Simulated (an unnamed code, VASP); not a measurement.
# Cross-check of AlAs between VASP and the unnamed code, part 2 of 2

Wanted: the spread between two codes on one cell, functional and k mesh. The cell is taken from a series of runs on this material, whose earlier steps may have relaxed, scaled, displaced or heated it; both programs get it as it stands.

VASP 6.6.1 and the unnamed code.

So far: Set-up; VASP: zone-centre phonons, PBE.

### 3. The unnamed code: zone-centre phonons, PBE

Level of this step: the unnamed code beside VASP: Kohn-Sham DFT, plane waves, PBE (unnamed code).

The unnamed code runs on its PAW soft_1 files.

The same cell, functional and mesh now go to the unnamed code, which takes its cutoff from its data sets.

The input, input.yaml:

```yaml
crystal:
  lattice:
    - [0.0, 2.9201907827, 2.9201907827]
    - [2.9201907827, 0.0, 2.9201907827]
    - [2.9201907827, 2.9201907827, 0.0]
  atoms:
    - { symbol: Al, position: [0.0, 0.0, 0.0] }
    - { symbol: As, position: [0.75, 0.75, 0.75] }
kpoints:
  mp_grid: { grid: [12, 12, 12] }
hamiltonian:
  xc: pbe
  pseudopotentials: { kind: paw, paw: { folder: soft_1 } }
scf:
  occupations: { method: fixed }
output:
  eigenvalues: true
phonons:
  method: dfpt
  dielectric: true
  rigid_motions: translations
```

Launch:

```sh
$ dft run input.yaml --threads 4 --pin off --max-ram 10240MiB --backend cpu --events-out ev --progress --plain --runs-dir out
```

Numbers of over 12 decimals in the logs are rounded to 6 here.

Output:

```text
Engine: dft, aarch64-unknown-linux-gnu
Pseudopotentials: kind: paw
Pseudopotential: Al, paw, valence charge 3, recommended cutoff 420 eV (normal), soft_1/Al.paw
Pseudopotential: As, paw, valence charge 15, recommended cutoff 420 eV (normal), soft_1/As.paw
Functional definition: PBE
  parameter kappa = 0.804
  parameter beta = 0.066725
  exchange = pbe_x(kappa = kappa, mu = beta*pi^2/3)
  correlation = pbe_c(beta = beta)
Crystal: 2 atoms, lattice volume = 49.804 Å³
Basis set: ecut = 420 eV, 941 PW (Γ), exchange–correlation on 60×60×60 points (8 copies of the dense FFT grid, shifted against one another)
Bands: 13, of which v1, the nominal top of the filled ones, is band 9 counted from 1 (8 counted from 0)
Symmetry: 24 space group operations
k-points: 280 of 1728 (irreducible under 4 space group operations, time reversal used)
Non-local potential: Al, projectors of the file, l = 0: 2, l = 1: 2, l = 2: 1
Non-local potential: As, projectors of the file, l = 0: 2, l = 1: 2, l = 2: 3, l = 3: 1
PAW form: soft (Blöchl's): semilocal exchange-correlation on the pseudo side does not see the compensation charge
PAW one-centre angular grid: Al, 110 points (default); XC on 64 Gauss nodes
PAW one-centre angular grid: As, 590 points (default); XC on 64 Gauss nodes
Initial density: superposition of atomic densities (chi_scale 0.1, normalization cell, long waves kept (reshape's long-wave potential 0.00 eV rms))
Initial wavefunctions: pseudopotential atomic-orbital guess
Functional: x = pbe(κ = 0.804, μ = 0.219515), c = pbe(β = 0.066725)
SCF iter   1: F=—  HF=-5394.698533 eV  |F-HF|=—  |Δ(HF+E_count)|=         —  Δρ=3.29e-2  dr2=6.23e-1  ethr=3.10e-3  ⟨swp⟩=4.7  Hψ=18686  notcnv=0  defer=489
preconditioner: auto → none  [insulator: Δε(μ)=1.473 eV  Ē_g=9.601 eV  n_scr=14 (ndim 8)  ℏωp=14.9 eV  f_vac=0.000  ε∞_Penn≈3.4]
SCF iter   2: F=—  HF=-5394.600862 eV  |F-HF|=—  |Δ(HF+E_count)|=   9.77e-2  Δρ=1.54e-2  dr2=8.85e-2  ethr=3.10e-3  ⟨swp⟩=2.0  Hψ=6553  notcnv=0  defer=509
SCF iter   3: F=—  HF=-5394.595103 eV  |F-HF|=—  |Δ(HF+E_count)|=   5.76e-3  Δρ=4.29e-3  dr2=1.10e-2  ethr=4.92e-4  ⟨swp⟩=3.0  Hψ=6761  notcnv=0  defer=519
SCF iter   4: F=—  HF=-5394.592474 eV  |F-HF|=—  |Δ(HF+E_count)|=   2.63e-3  Δρ=6.97e-4  dr2=1.27e-4  ethr=6.12e-5  ⟨swp⟩=2.3  Hψ=6685  notcnv=0  defer=548
SCF iter   5: F=—  HF=-5394.592519 eV  |F-HF|=—  |Δ(HF+E_count)|=   4.50e-5  Δρ=2.02e-4  dr2=8.26e-6  ethr=7.05e-7  ⟨swp⟩=2.6  Hψ=6105  notcnv=0  defer=548
SCF iter   6: F=—  HF=-5394.592526 eV  |F-HF|=—  |Δ(HF+E_count)|=   7.39e-6  Δρ=2.02e-5  dr2=1.10e-7  ethr=4.59e-8  ⟨swp⟩=2.0  Hψ=4535  notcnv=0
SCF iter   7: F=—  HF=-5394.592526 eV  |F-HF|=—  |Δ(HF+E_count)|=   1.76e-7  Δρ=1.58e-6  dr2=1.50e-9  ethr=6.13e-10  ⟨swp⟩=2.0  Hψ=6160  notcnv=0
SCF iter   8: F=-5394.592526 eV  HF=-5394.592526 eV  |F-HF|=5.46e-12  |Δ(HF+E_count)|=   2.49e-9  Δρ=1.55e-7  dr2=1.21e-11  ethr=1.00e-12  ⟨swp⟩=8.2  Hψ=22141  notcnv=0
SCF 1 converged in 8 iterations: F = -5394.592526 eV  dr2 = 1.21e-11
  greatest PAW one-centre occupation: 0.999 electrons in one spin orbital (limit 2), on the As atom at site 1 (counted from 0), in its partial waves of l = 2
NSCF: frozen V_eff on 1 k-points
DFPT response loops at Γ: preconditioner auto → none (the input reference at scf.mixing.eps_inf says where Resta's filter doesn't serve); β = 0.50; Broyden in place of MSR1
── the response to a field inside a basis, on 14×14×14 k-points: an SCF that follows is theirs, and a resumed run solves both again ──
Bands: 10, of which v1, the nominal top of the filled ones, is band 9 counted from 1 (8 counted from 0)
k-points: 280
Initial density: handed on by an earlier stage of this run
Initial wavefunctions: pseudopotential atomic-orbital guess (no wavefunctions were taken with the density)
Eigensolver: Dense (280 Hₖ)
SCF iter   1: F=—  HF=-5394.591078 eV  |F-HF|=—  |Δ(HF+E_count)|=         —  Δρ=6.33e-5  dr2=7.82e-7  ethr=1.00e-1
preconditioner: auto → none  [insulator: Δε(μ)=1.430 eV  Ē_g=7.322 eV  n_scr=14 (ndim 8)  ℏωp=14.9 eV  f_vac=0.012  ε∞_Penn≈5.1]
SCF iter   2: F=—  HF=-5394.591079 eV  |F-HF|=—  |Δ(HF+E_count)|=   6.21e-7  Δρ=3.51e-5  dr2=2.65e-7  ethr=4.34e-9
SCF iter   3: F=-5394.591079 eV  HF=-5394.591079 eV  |F-HF|=2.03e-8  |Δ(HF+E_count)|=   3.24e-7  Δρ=8.38e-6  dr2=3.21e-8  ethr=1.47e-9
SCF 1 converged in 3 iterations: F = -5394.591079 eV  dr2 = 3.21e-8
DFPT response loops at Γ: mixed as the last ones told, above
WARN: field response: ε∞ stands inside a basis, on 14×14×14 points; the force constants stand on the 12×12×12 k-mesh, whose period is 12.05 times the interband length at k = (0.0000, 0.0000, 0.0000), direct gap 1.337 eV, under 14: take them and everything formed from them as unconverged, and compare with a denser kpoints.mp_grid
SCF converged after 8 iterations
Free energy (F): -5394.592526 eV
Harris-Foulkes:  -5394.592526 eV  (|F-HF|=5.46e-12)
Internal energy: -5394.592526 eV  (E = F + TS)
E sigma→0 (E₀):  -5394.592526 eV
Fermi energy:    5.151058 eV
--- Per-component energies (eV) ---
  E_band       = -286.700012
  E_kinetic    = 118.372808
  E_local      = -2451.869744  (includes V_loc(G=0)·N_el)
  E_nonlocal   = -383.443341
  E_hartree    = 1323.973460
  E_xc         = -107.124038
  E_vxc        = -101.645338  (∫ρ·V_xc dr)
  E_paw        = -2482.945401  (= ΣΔE_a)
  E_vpaw       = -116.061532  (= ΣTr[D̂ρ^β])
  E_aug_tail   = -0.000009  (compensation charges beyond the density's cutoff)
  E_ewald      = -1411.556260
  E_smearing   = -0.000000  (= −TS)
  E_closure    = -0.000000  (closes the sum)
  Σ components = -5394.592526   (vs F -5394.592526, Δ=0.00e0)
--- Band table (eV; the first three rows and the last of 280) ---
  k-point 0: bands = [... 5 lower, -6.2156, 5.1511, 5.1511, 5.1511, 6.4877, 9.2935, 9.2935, 9.2935]
  k-point 1: bands = [... 5 lower, -6.1553, 4.3353, 5.0821, 5.0821, 7.0959, 9.3717, 9.4182, 9.4182]
  k-point 2: bands = [... 5 lower, -5.9805, 3.1008, 4.9127, 4.9127, 7.4889, 9.6959, 9.6959, 9.9621]
  k-point 279: bands = [... 5 lower, -4.5225, 0.3155, 2.3232, 2.6364, 9.4442, 10.3106, 10.5188, 11.1111]
--- Phonons (Γ-DFPT): 2 representative perturbations + reference, on 280 of 1728 k-points (Σ response iterations 6) ---
  k mesh reduced under 4 symmetry operations, with k and −k counted as one. Each operation leaves every solved perturbation unchanged. A smaller set is not considered because the run solves the response to a homogeneous field
  ASR residual: 6.454e-5 → 0.000e0 eV/Å²; symmetrization residual: 9.620e-7 eV/Å²
  ASR residual per site (eV/Å²): 2.19e-5 6.45e-5
  Γ frequencies (cm⁻¹): 0.00 0.00 0.00 322.87 322.87 322.87
  ε∞ (high-frequency dielectric tensor):
        9.976396     0.000000     0.000000
        0.000000     9.976396     0.000000
        0.000000     0.000000     9.976396
  ε⁰ (static dielectric tensor: ions relaxed, cell fixed):
       12.306150     0.000000     0.000000
        0.000000    12.306150     0.000000
        0.000000     0.000000    12.306150
  ε⁰ − ε∞ (ionic part):
        2.329754    -0.000000     0.000000
       -0.000000     2.329754     0.000000
        0.000000     0.000000     2.329754
  softest optical mode at Γ: 322.87 cm⁻¹; the repairs (sum rule, projections) moved no ω² at Γ by more than (0.54 cm⁻¹)²
  Born effective charges Z* (e; rows j = field, columns β = displacement):
    site 0:
         2.20825   -0.00000    0.00000
         0.00000    2.20825    0.00000
        -0.00000   -0.00000    2.20825
    site 1:
        -2.20825    0.00000   -0.00000
        -0.00000   -2.20825   -0.00000
         0.00000    0.00000   -2.20825
  Z* charge neutrality: 8.557e-5 e pre-enforcement
  solved inside a basis spanned on kpoints, on 14×14×14 k-points transformed towards the longest dipole: ε∞ is read to err by 2.8e-2, Z* by 1.6e-2 e (field_mesh: kpoints solves on kpoints); Z* is corrected for what the basis lacks
  optical modes at Γ without the LO–TO term, one row a degenerate level:
      ω (cm⁻¹)  modes    IR ((D/Å)²/amu)
        322.87      3            17.0135
  optical modes at Γ + LO–TO along q̂ = [1.0000, 0.0000, 0.0000]:
      ω (cm⁻¹)  modes    IR ((D/Å)²/amu)
        322.87      2            11.3423
        358.59      1             5.6712
  optical modes at Γ + LO–TO along q̂ = [0.0000, 1.0000, 0.0000]:
      ω (cm⁻¹)  modes    IR ((D/Å)²/amu)
        322.87      2            11.3423
        358.59      1             5.6712
  optical modes at Γ + LO–TO along q̂ = [0.0000, 0.0000, 1.0000]:
      ω (cm⁻¹)  modes    IR ((D/Å)²/amu)
        322.87      2            11.3423
        358.59      1             5.6712
```

Run time: 39 s. Hardware: 4 threads of Arm Neoverse V1, shared host; peak memory 1 GiB.

### 4. Comparison

Known differences besides the potentials themselves: fixed occupations in the unnamed code, narrow Gaussian smearing in VASP; VASP's response is taken on the typed mesh, the unnamed code refines its own for the field response alone; the data sets hold 18 valence electrons in the unnamed code (on its PAW soft_1 files) and 8 in VASP; the cutoff is 420 eV in the unnamed code and 500 eV in VASP. Total energies have different zeros and are not compared.

Both answers:

```
                                     quantity  unnamed  VASP  difference
                                        ε∞ xx    9.98  10.12     -1.40 %
                                        ε∞ yy    9.98  10.12     -1.40 %
                                        ε∞ zz    9.98  10.12     -1.40 %
Born charge of Al1 (mean of the diagonal) (e)    2.21   2.20       +0.01
Born charge of As2 (mean of the diagonal) (e)   -2.21  -2.20       -0.01
                   optical mode 1 to 3 (cm⁻¹)   322.9  324.2     -0.42 %
```

Modes are paired by rising frequency, not by their patterns, so a pair may set unlike modes beside each other; they are those without the splitting of longitudinal modes.

### 5. Results

| Item | Value |
| --- | --- |
| r.m.s. difference of the optical zone-centre modes, each program's sorted by frequency (zone-centre phonons, PBE) | 1.3 cm⁻¹ |
| difference in ε∞ xx (zone-centre phonons, PBE) | -1.4 % |

In words: The r.m.s. difference of the optical zone-centre modes, each program's sorted by frequency is 1.3 cm⁻¹ (zone-centre phonons, PBE). The data sets hold unlike numbers of valence electrons (18 in the unnamed code and 8 in VASP), so part of the differences may come from the potentials. Among the rows given in per cent, the largest difference of the zone-centre phonons, PBE pair is in ε∞ xx, -1.4 %. How closely two codes agree says nothing of how well the functional describes the real material.

[Lines on the potential files, build, host, timing and source positions are cut from VASP's logs without a mark.]

[Logs are printed without paths, hosts, clocks, repeated set-up lines and the standing remarks that a program may print on its own settings, such as how far it seeks lower states.]

[Hosts, paths, dates, database ids (printed as entryN), source tags and the programs' standing remarks are cut or masked in the printed files.]

[VASP runs that did not converge can be left out without a line of their own.]
